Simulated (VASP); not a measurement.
# A VASP study of NbB2 (LDA): structure first, properties next

How well does LDA reproduce what experiment finds for NbB2? The cell is relaxed first, and properties follow on it. The steps: full relaxation (LDA), second relaxation, density, ELF and potential (LDA), bands along the symmetry lines (LDA), total and projected DOS (LDA), zone-centre phonons (LDA) and core-level energies (LDA). The start is a cell from a database of measured crystal structures.

Method: LDA; plane waves and PAW (Nb_sv, B), in VASP 6.6.1.

**What experiment says.**

“High critical field superconductivity at ambient pressure in MoB2 stabilized in the P6/mmm structure via Nb substitution” (2023, arxiv:2212.14869) quotes from earlier work for NbB2, AlB2-type hexagonal (earlier experiment): lattice constant a 3.1024 Å [literature value quoted from ref. 28]; lattice constant c 3.3196 Å [literature value quoted from ref. 28].

Most raw output is cut from this account.

The database entry behind the starting cell differs from later determinations by our own check (an axis about 1.2 % long against later determinations), so it need not match the best structure at ambient conditions.

### Step 1. Set-up

Before any relaxation, the start is as follows. It takes space group P6/mmm (No. 191, hexagonal). The conventional cell has a = 3.086 Å, b = 3.086 Å, c = 3.306 Å, α = 90.00°, β = 90.00°, γ = 120.00°. Nearest to Nb lie 12 B at 2.43 Å. Nearest to B lie 3 B at 1.78 Å and 6 Nb at 2.43 Å. Farther neighbours are not listed.

### Step 2. Full relaxation (LDA)

Properties are meant for the cell that this level of theory prefers, so cell and atoms are relaxed first (ISIF = 3) until forces and stress are small; EDIFFG sets the threshold. LDA, the lowest rung, knows the local density alone.

INCAR reads:

```
SYSTEM = NbB2
PREC = Accurate
ENCUT = 420
EDIFF = 1E-06
NELM = 100
ISMEAR = 0
SIGMA = 0.05
LREAL = .FALSE.
ALGO = Normal
GGA = CA
NBANDS = 15
LORBIT = 11
LWAVE = .FALSE.
LCHARG = .FALSE.
KPAR = 2
IBRION = 2
NSW = 60
ISIF = 3
EDIFFG = -0.01
```

POSCAR reads:

```
NbB2
1.0
    3.0860000000      0.0000000000      0.0000000000
   -1.5430000000      2.6725543961      0.0000000000
    0.0000000000      0.0000000000      3.3060000000
Nb B
1 2
Direct
    0.0000000000      0.0000000000      0.0000000000
    0.3333333333      0.6666666667      0.5000000000
    0.6666666667      0.3333333333      0.5000000000
```

KPOINTS reads:

```
Automatic mesh
0
Gamma
10 10 8
0 0 0
```

Potentials, in the order of the species: Nb_sv and B (LDA family, release 64).

Launch:

```sh
$ mpirun -np 2 vasp_std
```

It took 14 s on 2 MPI ranks of Intel Xeon 6975P-C (Granite Rapids), shared host; peak memory 0.26 GiB.

This run has no spin polarisation. Its electron count is odd, so without a moment it is a metal by construction. The run keeps the 24 symmetry operations of its start, so it cannot find a distortion of lower symmetry.

The steps of the relaxation:

| step | energy less that of the first step (eV) | largest force (eV/Å) | pressure (GPa) | volume (Å³) |
| --- | --- | --- | --- | --- |
| 1 | 0.0000 | 0.0000 | -5.16 | 27.27 |
| 2 | 0.0095 | 0.0000 | 8.47 | 26.13 |
| 3 | -0.0077 | 0.0000 | 0.05 | 26.80 |
| 4 | -0.0077 | 0.0000 | 0.13 | 26.79 |
| 5 | -0.0081 | 0.0000 | 0.11 | 26.79 |
| 6 | -0.0082 | 0.0000 | 0.08 | 26.79 |

| conventional cell, symmetrised | before | after | change |
| --- | --- | --- | --- |
| a (Å) | 3.086 | 3.075 | -0.4 % |
| b (Å) | 3.086 | 3.075 | -0.4 % |
| c (Å) | 3.306 | 3.272 | -1.0 % |
| volume (Å³/atom) | 9.09 | 8.93 | -1.7 % |

Final coordinates:

```cif
data_structure
_symmetry_space_group_name_H-M 'P 1'
_symmetry_Int_Tables_number 1
_cell_length_a 3.0749
_cell_length_b 3.0749
_cell_length_c 3.2721
_cell_angle_alpha 90.000
_cell_angle_beta 90.000
_cell_angle_gamma 120.000
_cell_volume 26.79
loop_
_atom_site_label
_atom_site_type_symbol
_atom_site_fract_x
_atom_site_fract_y
_atom_site_fract_z
_atom_site_occupancy
Nb1 Nb 0.00000 0.00000 0.00000 1
B2 B 0.33333 0.66667 0.50000 1
B3 B 0.66667 0.33333 0.50000 1
```

This step gave:

```yaml
electrons: 19
bands: 15
irreducible_k_points: 70
symmetry_operations: 24
free_energy_toten: -28.55 eV
energy_at_zero_smearing: -28.55 eV
fermi_energy: 12.90 eV
pressure: 0.07713 GPa
metallic: yes
scf_cycles_over_all_ionic_steps: 41
```

It ends with forces that vanish by symmetry and a pressure of 0.08 GPa. The volume lies -1.7 % from that of the database's start, which holds the thermal and zero-point expansion of its experiment.

### Step 3. Second relaxation

The basis stayed that of the start cell while the cell moved. A rerun from the cell reached resets it; the error of the finite cutoff stays.

INCAR is that of step 2.

POSCAR reads:

```
NbB2
1.0
    3.0749110978      0.0000000000      0.0000000000
   -1.5374555489      2.6629511251      0.0000000000
    0.0000000000      0.0000000000      3.2721003933
Nb B
1 2
Direct
    0.0000000000      0.0000000000      0.0000000000
    0.3333333333      0.6666666667      0.5000000000
    0.6666666667      0.3333333333      0.5000000000
```

KPOINTS is that of step 2.

Launch:

```sh
$ mpirun -np 2 vasp_std
```

Wall time 4.8 s (2 MPI ranks); peak memory 0.26 GiB; 8.3 s of CPU time.

Little changed from the start: no atom moved by 0.005 Å and no cell edge by 0.1 %.

Numbers from this step:

```yaml
pressure: 0.06646 GPa
scf_cycles_over_all_ionic_steps: 12
```

It ends with forces that vanish by symmetry and a pressure of 0.07 GPa. The volume moved by under 0.01 %: the run met its threshold at the first step.

### Step 4. Density, ELF and potential (LDA)

The relaxed cell gets a fresh self-consistent run, on a basis set for its own volume, to fix the density and to check the remaining stress.

Changes to INCAR since step 3:

```diff
@@ -13,7 +13,5 @@
 LWAVE = .FALSE.
-LCHARG = .FALSE.
-KPAR = 2
-IBRION = 2
-NSW = 60
-ISIF = 3
-EDIFFG = -0.01
+LCHARG = .TRUE.
+ISIF = 2
+LELF = .TRUE.
+LVHAR = .TRUE.
```

POSCAR is that of step 3.

KPOINTS is that of step 3.

Launch:

```sh
$ mpirun -np 2 vasp_std
```

The job ended after 6 s (2 MPI ranks; peak memory 0.23 GiB; 11 s of CPU time).

Numbers from this step:

```yaml
scf_cycles: 12
bands: 16
pressure: 0.06345 GPa
```

Valence electrons inside each PAW sphere by angular momentum. Sphere charges, by row:

| atom | s (e) | p (e) | d (e) | tot (e) |
| --- | --- | --- | --- | --- |
| Nb1 | 2.157 | 6.066 | 2.626 | 10.85 |
| B2 | 0.669 | 1.337 | 0 | 2.006 |
| B3 | 0.669 | 1.337 | 0 | 2.006 |

ELF in the ab plane at fractional z = 0.500, with atoms of B within 0.2 Å of it. It is the smooth field of the valence electrons, not physical close to the nuclei.

Ten even steps from '_' (0.01) to '@' (0.84):
```
::::--++**%%@@@@@@@@%%**++--::::
::--==**##############**==--::::
==++******==----==******++==----
++**##**--..__..--**##**++++==++
##%%##==..____..==##%%##********
@@@@##--______--##@@@@%%##**##%%
@@@@##--....--##@@@@@@##****##@@
@@@@##==--==##@@@@@@##==--==##@@
@@@@##****##@@@@@@##--....--##@@
@@%%##**##%%@@@@##--______--##@@
##********##%%##==..____..==##%%
++++==++++**##**--..__..--**##**
==----==++******==----==******++
::::::--==**##############**==--
::::::--++**%%@@@@@@@@%%**++--::
::::::==++##@@@@@@@@@@##++==::::
```
Columns run along a (3.1 Å), rows up along b (3.1 Å). Atoms in or near the plane, at fractional coordinates: B at (0.33, 0.67), B at (0.67, 0.33).

Valence density in the ab plane at fractional z = 0.500, with atoms of B within 0.2 Å of it. It is the smooth field of the valence electrons, not physical close to the nuclei.

Ten even steps from '0' (0.21 e/Å³) to '9' (0.82 e/Å³):
```
0012357997532100
0113579997531100
1235789987532111
2357876787532212
4578733787543333
6799636997655555
8999779998777777
9998889999988899
8777777899977999
6555556799636997
4333345787337875
2212235787678753
1111235789987532
0001135799975311
0001235799753210
0001246898642100
```
Columns run along a (3.1 Å), rows up along b (3.1 Å). Atoms in or near the plane, at fractional coordinates: B at (0.33, 0.67), B at (0.67, 0.33).

Electrostatic potential energy in the ab plane at fractional z = 0.500, with atoms of B within 0.2 Å of it. With pseudopotentials it is smooth inside the atoms' cores, unlike the true potential.

Values in eV, 16 rows by 16 columns:
```
 -1  -1  -1  -2  -3  -5  -9 -13 -13  -9  -5  -3  -2  -1  -1  -1
 -1  -1  -2  -4  -7 -17 -27 -30 -27 -17  -7  -4  -2  -1  -1  -1
 -1  -2  -4  -8 -24 -34 -33 -33 -34 -24  -8  -4  -2  -1  -1  -1
 -2  -3  -7 -24 -34 -23 -14 -24 -34 -24  -7  -3  -2  -2  -2  -2
 -4  -5 -17 -34 -23  -1  -1 -24 -34 -17  -5  -4  -3  -4  -4  -3
 -6  -9 -27 -33 -14  -1 -14 -33 -27  -9  -5  -5  -7  -8  -7  -5
 -7 -13 -30 -33 -24 -24 -33 -30 -13  -7  -9 -17 -24 -24 -17  -9
 -7 -13 -27 -34 -34 -34 -27 -13  -7 -13 -27 -34 -34 -34 -27 -13
 -7  -9 -17 -24 -24 -17  -9  -7 -13 -30 -33 -24 -24 -33 -30 -13
 -6  -5  -7  -8  -7  -5  -5  -9 -27 -33 -14  -1 -14 -33 -27  -9
 -4  -3  -4  -4  -3  -4  -5 -17 -34 -24  -1  -1 -23 -34 -17  -5
 -2  -2  -2  -2  -2  -3  -7 -24 -34 -24 -14 -23 -34 -24  -7  -3
 -1  -1  -1  -1  -2  -4  -8 -24 -34 -33 -33 -34 -24  -8  -4  -2
 -1  -1  -1  -1  -2  -4  -7 -17 -27 -30 -27 -17  -7  -4  -2  -1
 -1  -1  -1  -1  -2  -3  -5  -9 -13 -13  -9  -5  -3  -2  -1  -1
 -1  -1  -1  -1  -2  -4  -6  -7  -7  -7  -6  -4  -2  -1  -1  -1
```
Columns run along a (3.1 Å; values clipped at the 3rd and 97th percentile), rows up along b (3.1 Å). Atoms in or near the plane, at fractional coordinates: B at (0.33, 0.67), B at (0.67, 0.33).

In this run the pressure is 0.06 GPa, small enough to go on.

### Step 5. Bands along the symmetry lines (LDA)

Levels along the symmetry lines show where the bands peak and cross; KPOINTS_OPT computes them in the converged potential.

INCAR reads:

```
SYSTEM = NbB2
PREC = Accurate
ENCUT = 420
EDIFF = 1E-06
NELM = 100
ISMEAR = 0
SIGMA = 0.05
LREAL = .FALSE.
ALGO = Normal
GGA = CA
NBANDS = 22
LORBIT = 11
LWAVE = .FALSE.
LCHARG = .FALSE.
KPAR = 2
```

POSCAR is that of step 4.

KPOINTS is that of step 4.

KPOINTS_OPT reads:

```
Line mode
16
Line-mode
Reciprocal
  0.00000000   0.00000000   0.00000000 GAMMA
  0.50000000   0.00000000   0.00000000 M

  0.50000000   0.00000000   0.00000000 M
  0.33333333   0.33333333   0.00000000 K

  0.33333333   0.33333333   0.00000000 K
  0.00000000   0.00000000   0.00000000 GAMMA

  0.00000000   0.00000000   0.00000000 GAMMA
  0.00000000   0.00000000   0.50000000 A

  0.00000000   0.00000000   0.50000000 A
  0.50000000   0.00000000   0.50000000 L

  0.50000000   0.00000000   0.50000000 L
  0.33333333   0.33333333   0.50000000 H

  0.33333333   0.33333333   0.50000000 H
  0.00000000   0.00000000   0.50000000 A

  0.50000000   0.00000000   0.50000000 L
  0.50000000   0.00000000   0.00000000 M

  0.33333333   0.33333333   0.00000000 K
  0.33333333   0.33333333   0.50000000 H
```

Launch:

```sh
$ mpirun -np 2 vasp_std
```

The job ended after 11 s (2 MPI ranks; peak memory 0.3 GiB; 20 s of CPU time).

Spin-orbit coupling is off here; it would split degenerate levels.

Numbers from this step:

```
bands    : 22
pressure : 0.06275 GPa
```

The electronic bands at the labelled points (eV, zero at the Fermi level; # counts the bands kept):

| point | #1 | #2 | #3 | #4 | #5 | #6 | #7 | #8 |
| --- | --- | --- | --- | --- | --- | --- | --- | --- |
| Γ | -4.42 | -4.42 | -4.37 | -3.06 | 1.35 | 1.35 | 3.30 | 3.30 |
| 0.47 of the way | -6.47 | -4.33 | -4.21 | -3.90 | 0.89 | 1.00 | 1.84 | 2.79 |
| M | -9.67 | -5.27 | -4.56 | -4.27 | 0.40 | 1.82 | 2.68 | 3.32 |
| 0.47 of the way | -9.54 | -6.43 | -4.95 | -2.41 | -1.72 | 1.54 | 2.65 | 4.48 |
| K | -9.05 | -8.60 | -3.81 | -3.81 | 0.08 | 0.08 | 1.10 | 7.55 |
| 0.47 of the way | -7.12 | -5.47 | -4.63 | -2.78 | -0.44 | 0.12 | 2.67 | 4.72 |
| Γ | -4.42 | -4.42 | -4.37 | -3.06 | 1.35 | 1.35 | 3.30 | 3.30 |
| 0.47 of the way | -6.40 | -3.80 | -3.80 | -1.29 | -0.60 | -0.60 | 1.62 | 1.62 |
| A | -8.65 | -2.00 | -2.00 | -1.82 | -1.82 | -1.18 | -1.18 | 0.78 |
| 0.53 of the way | -6.84 | -6.32 | -5.37 | -3.45 | 0.67 | 1.55 | 1.77 | 3.01 |
| L | -8.09 | -6.38 | -5.91 | -3.32 | 2.32 | 3.08 | 3.80 | 5.28 |
| 0.47 of the way | -8.82 | -6.21 | -5.37 | -3.67 | 2.35 | 3.68 | 4.17 | 5.39 |
| H | -10.20 | -6.15 | -4.33 | -4.33 | 2.37 | 4.94 | 4.94 | 5.31 |
| 0.53 of the way | -6.73 | -6.50 | -5.32 | -3.58 | 0.70 | 1.64 | 1.97 | 3.00 |
| A | -8.65 | -2.00 | -2.00 | -1.82 | -1.82 | -1.18 | -1.18 | 0.78 |
| jump to L | -8.09 | -6.38 | -5.91 | -3.32 | 2.32 | 3.08 | 3.80 | 5.28 |
| 0.47 of the way | -9.50 | -5.64 | -4.74 | -4.06 | 0.61 | 2.89 | 2.93 | 4.70 |
| M | -9.67 | -5.27 | -4.56 | -4.27 | 0.40 | 1.82 | 2.68 | 3.32 |
| jump to K | -9.05 | -8.60 | -3.81 | -3.81 | 0.08 | 0.08 | 1.10 | 7.55 |
| 0.47 of the way | -9.60 | -7.61 | -4.18 | -4.18 | 1.60 | 2.03 | 2.03 | 6.55 |
| H | -10.20 | -6.15 | -4.33 | -4.33 | 2.37 | 4.94 | 4.94 | 5.31 |

Of the projections kept (Nb, B), the largest for each band there; the rest of the weight can lie on other orbitals:

| point | #1 | #2 | #3 | #4 | #5 | #6 | #7 | #8 |
| --- | --- | --- | --- | --- | --- | --- | --- | --- |
| Γ | B 0.54 | B 0.54 | Nb 0.99 | B 0.86 | Nb 1.00 | Nb 1.00 | Nb 0.58 | Nb 0.58 |
| M | B 0.88 | Nb 0.60 | Nb 0.89 | B 0.95 | Nb 1.00 | B 0.94 | Nb 0.96 | Nb 0.85 |
| K | B 0.83 | B 0.69 | Nb 0.64 | Nb 0.64 | Nb 0.79 | Nb 0.79 | Nb 0.83 | Nb 0.55 |
| Γ | B 0.54 | B 0.54 | Nb 0.99 | B 0.86 | Nb 1.00 | Nb 1.00 | Nb 0.58 | Nb 0.58 |
| A | B 0.53 | B 1.00 | B 1.00 | Nb 0.81 | Nb 0.81 | Nb 1.00 | Nb 1.00 | Nb 0.89 |
| L | B 0.90 | B 0.65 | Nb 0.73 | B 0.71 | Nb 0.97 | Nb 1.00 | B 0.88 | Nb 0.71 |

There is no gap at this level.

### Step 6. Total and projected DOS (LDA)

Here the states are counted by energy and projected on the atoms. The mesh is finer than in the run before.

Changes to INCAR since step 5:

```diff
@@ -5,3 +5,3 @@
 NELM = 100
-ISMEAR = 0
+ISMEAR = -5
 SIGMA = 0.05
@@ -15 +15,2 @@
 KPAR = 2
+NEDOS = 2001
```

POSCAR is that of step 5.

KPOINTS reads:

```
Automatic mesh
0
Gamma
15 15 12
0 0 0
```

Launch:

```sh
$ mpirun -np 2 vasp_std
```

The job ended after 14 s (2 MPI ranks; peak memory 0.36 GiB).

With tetrahedra the forces and stress of a metal are not exact derivatives of the energy.

Numbers from this step:

```yaml
irreducible_k_points: 189
fermi_energy: 13.00 eV
pressure: 0.09758 GPa
dos_at_the_fermi_level: 0.9891 states/eV/cell
```

The density of states has structure finer than the step of the table below, so its rows give means over 0.5 eV, whole bins alone (the curve runs from -12.0 to 6.62 eV). Peaks (eV: height): total -6.38: 2.08, -4.77: 3.92, 2.58: 2.30, 5.44: 2.14; Nb d -4.77: 1.02, 2.58: 1.54, 5.44: 0.82; B p -6.38: 0.889, -4.77: 1.20, 2.58: 0.298, 5.44: 0.481; B s -11.42: 0.494, -9.12: 0.235, 5.44: 0.211.

States under -12.0 eV and over 6.6 eV are left out. The density of states by energy, zero at the Fermi level; means over each step; values in states/eV/cell:

| energy (eV) | total | Nb d | B p | B s |
| --- | --- | --- | --- | --- |
| -11.5 | 1.01 | 0.0919 | 0.0818 | 0.435 |
| -11.0 | 0.737 | 0.0748 | 0.0842 | 0.289 |
| -10.5 | 0.408 | 0.0363 | 0.0586 | 0.147 |
| -10.0 | 0.211 | 0.0177 | 0.0361 | 0.0710 |
| -9.5 | 0.538 | 0.0500 | 0.106 | 0.168 |
| -9.0 | 0.680 | 0.0703 | 0.152 | 0.191 |
| -8.5 | 0.640 | 0.0702 | 0.163 | 0.151 |
| -8.0 | 0.609 | 0.0736 | 0.171 | 0.109 |
| -7.5 | 0.665 | 0.0864 | 0.204 | 0.0802 |
| -7.0 | 0.814 | 0.112 | 0.275 | 0.0628 |
| -6.5 | 1.29 | 0.191 | 0.526 | 0.0418 |
| -6.0 | 1.16 | 0.216 | 0.438 | 0.0434 |
| -5.5 | 1.29 | 0.271 | 0.457 | 0.0347 |
| -5.0 | 2.21 | 0.560 | 0.705 | 0.0234 |
| -4.5 | 2.04 | 0.568 | 0.643 | 0.0115 |
| -4.0 | 1.73 | 0.546 | 0.432 | 0.00761 |
| -3.5 | 1.04 | 0.420 | 0.219 | 0.00220 |
| -3.0 | 0.690 | 0.324 | 0.126 | 9.6e-4 |
| -2.5 | 0.373 | 0.192 | 0.0567 | 6.4e-4 |
| -2.0 | 0.141 | 0.0819 | 0.0152 | 2.8e-4 |
| -1.5 | 0.314 | 0.178 | 0.0446 | 3.9e-4 |
| -1.0 | 0.598 | 0.347 | 0.0812 | 0.00101 |
| -0.5 | 0.694 | 0.403 | 0.0985 | 0.00303 |
| 0.0 | 0.985 | 0.566 | 0.146 | 0.0103 |
| 0.5 | 1.30 | 0.733 | 0.190 | 0.0282 |
| 1.0 | 1.33 | 0.788 | 0.187 | 0.0247 |
| 1.5 | 1.37 | 0.857 | 0.177 | 0.0286 |
| 2.0 | 1.58 | 1.05 | 0.184 | 0.0331 |
| 2.5 | 2.03 | 1.35 | 0.266 | 0.0467 |
| 3.0 | 1.70 | 1.12 | 0.215 | 0.0594 |
| 3.5 | 1.17 | 0.679 | 0.167 | 0.0737 |
| 4.0 | 0.990 | 0.513 | 0.152 | 0.0749 |
| 4.5 | 0.822 | 0.377 | 0.162 | 0.0505 |
| 5.0 | 0.956 | 0.379 | 0.218 | 0.0737 |
| 5.5 | 1.68 | 0.600 | 0.415 | 0.148 |
| 6.0 | 1.27 | 0.432 | 0.321 | 0.0974 |

The finer mesh and the other smearing move the Fermi level by +0.10 eV from the 10×10×8 run, one measure of the sampling error in the zero of the bands above. Of the states within 0.3 eV of the Fermi level, the largest shares in the PAW spheres are Nb d 57 % and B p 15 %. The rest lies in smaller channels or between the spheres.

### Step 7. Zone-centre phonons (LDA)

Zone-centre modes test whether the atoms sit at a minimum within this cell. IBRION = 8 takes the force constants from linear response, which needs tightly converged orbitals.

INCAR reads:

```
SYSTEM = NbB2
PREC = Accurate
ENCUT = 420
EDIFF = 1E-08
NELM = 100
ISMEAR = 1
SIGMA = 0.2
LREAL = .FALSE.
ALGO = Normal
GGA = CA
NBANDS = 15
LORBIT = 11
LWAVE = .FALSE.
LCHARG = .FALSE.
KPAR = 2
IBRION = 8
ISIF = 2
```

POSCAR is that of step 6.

KPOINTS reads:

```
Automatic mesh
0
Gamma
14 14 12
0 0 0
```

Launch:

```sh
$ mpirun -np 2 vasp_std
```

Run time: 2.5 min. Hardware: 2 MPI ranks; peak memory 1.2 GiB; 4.9 min of CPU time.

Energies printed during the response cycles are not total energies of the cell.

This step gave:

```
bands                     : 15
irreducible k-points      : 168
pressure of the cell      : 0.07704 GPa
largest force of the cell : 0 eV/Å
Fermi energy              : 12.94 eV
```

The modes at Γ (shares of kinetic energy by element, %):

| mode | frequency (cm⁻¹) | symmetry | Nb % | B % |
| --- | --- | --- | --- | --- |
| 1 | -1.9 | acoustic | 81 | 19 |
| 2 | -1.9 | acoustic | 81 | 19 |
| 3 | -0.1 | acoustic | 81 | 19 |
| 4 | 441.5 | E1u | 19 | 81 |
| 5 | 441.5 | E1u | 19 | 81 |
| 6 | 498.1 | A2u | 19 | 81 |
| 7 | 566.3 | Bg | 0 | 100 |
| 8 | 819.7 | E2g | 0 | 100 |
| 9 | 819.7 | E2g | 0 | 100 |

Displacements in mode 5 (441.5 cm⁻¹), the largest set to 1:
```
Nb1  0.00 -0.24  0.00
B2   0.00  1.00  0.00
B3   0.00  1.00  0.00
```

Displacements in mode 9 (819.7 cm⁻¹), the largest set to 1:
```
Nb1  0.00  0.00  0.00
B2   0.00 -1.00  0.00
B3   0.00  1.00  0.00
```

The three acoustic modes lie within 1.9 cm⁻¹ of zero, and all others are real. By the characters of their eigenvectors the optical modes sort into (cm⁻¹) Raman active: E2g 820; infrared active: E1u 441, A2u 498; silent: Bg 566. B labels carry no number here, since it depends on the setting of the axes. With a centre of inversion no mode is active in both.

### Step 8. Core-level energies (LDA)

Core levels shift with the potential at each site, so they tell like atoms on unlike sites apart.

INCAR reads:

```
SYSTEM = NbB2
PREC = Accurate
ENCUT = 420
EDIFF = 1E-06
NELM = 100
ISMEAR = 0
SIGMA = 0.05
LREAL = .FALSE.
ALGO = Normal
GGA = CA
NBANDS = 15
LORBIT = 11
LWAVE = .FALSE.
LCHARG = .FALSE.
KPAR = 2
ICORELEVEL = 1
```

POSCAR is that of step 7.

KPOINTS reads:

```
Automatic mesh
0
Gamma
10 10 8
0 0 0
```

Launch:

```sh
$ mpirun -np 2 vasp_std
```

The job ended after 4.2 s (2 MPI ranks; peak memory 0.25 GiB; 7.1 s of CPU time).

These are scalar-relativistic Kohn-Sham levels of the ground state, with no core hole, so they are not binding energies.

Numbers from this step:

```
irreducible k-points : 70
Fermi energy         : 12.90 eV
pressure             : 0.06646 GPa
```

Kohn-Sham core levels. Core levels, by row:

| atom | shell | level below the Fermi level (eV) |
| --- | --- | --- |
| Nb1 | 1s | 18702 |
| Nb1 | 2s | 2617 |
| Nb1 | 2p | 2340 |
| Nb1 | 3s | 433.6 |
| Nb1 | 3p | 342.9 |
| Nb1 | 3d | 193.6 |
| B2 | 1s | 171.7 |
| B3 | 1s | 171.7 |

Atoms of one element give levels within 0.1 eV of each other.

### Step 9. What came out

| Property | Result |
| --- | --- |
| relaxed volume | 8.931 Å³/atom |
| relaxed conventional cell a, b, c | 3.075, 3.075, 3.272 Å; angles 90.0, 90.0, 120.0° |
| space group after relaxing, within 0.02 Å | P6/mmm (No. 191) |
| band gap | none, a metal |
| DOS at the Fermi level | 0.989 states/eV/cell |
| highest zone-centre mode | 820 cm⁻¹ |
| shallowest level of the frozen cores | B2 1s, 171.7 eV deep |

**Reading.** With LDA, NbB2 relaxes to 8.931 Å³/atom in space group P6/mmm (held by the symmetry of the run) and comes out as a metal. Against the listed cell the volume lies -1.7 % (a -0.4 %, c -1.0 %). Bands along the symmetry lines (LDA): Of the bands kept, 3 cross the Fermi level on this path. Zone-centre phonons (LDA): The highest mode in this list at Γ, 819.7 cm⁻¹, is mostly motion of B (100 % of the kinetic energy). Spin-orbit coupling is left out; it would split some degenerate bands. With an odd electron count and no spin the cell is a metal by construction. Modes at Γ alone can't show that the crystal is stable at other wave vectors. No search among competing phases was made, and a listed structure need not be the one stable at ambient conditions. All values are for a static lattice at zero temperature.

Calculation against experiment:

| quantity | measured | LDA |
| --- | --- | --- |
| lattice constant a (Å) | 3.1024 | 3.075 (-0.9 %) |
| lattice constant c (Å) | 3.3196 | 3.272 (-1.4 %) |

Measured values from arxiv:2212.14869 (2023).

How well it matches: The lattice constant a is off by -0.9 %: fair agreement. The lattice constant c is off by -1.4 %: fair agreement. The grades are ours: good and fair within 0.7 and 1.5 % for the lattice constant a and 0.8 and 2 % for the lattice constant c. For lattice constants the calculation has a static lattice, without zero-point motion or thermal expansion.

[Lines on the potential files, build, host, timing and source positions are cut from VASP's logs without a mark.]

[Logs are printed without paths, hosts, clocks, repeated set-up lines and the standing remarks that a program may print on its own settings, such as how far it seeks lower states.]

[Hosts, paths, dates, database ids (printed as entryN), source tags and the programs' standing remarks are cut or masked in the printed files.]

[A measured line is paired with the nearest computed mode of its activity, which favours agreement.]

[In band tables of VASP the shares of atoms and orbitals are scaled to a sum of 1 inside the atoms' spheres.]
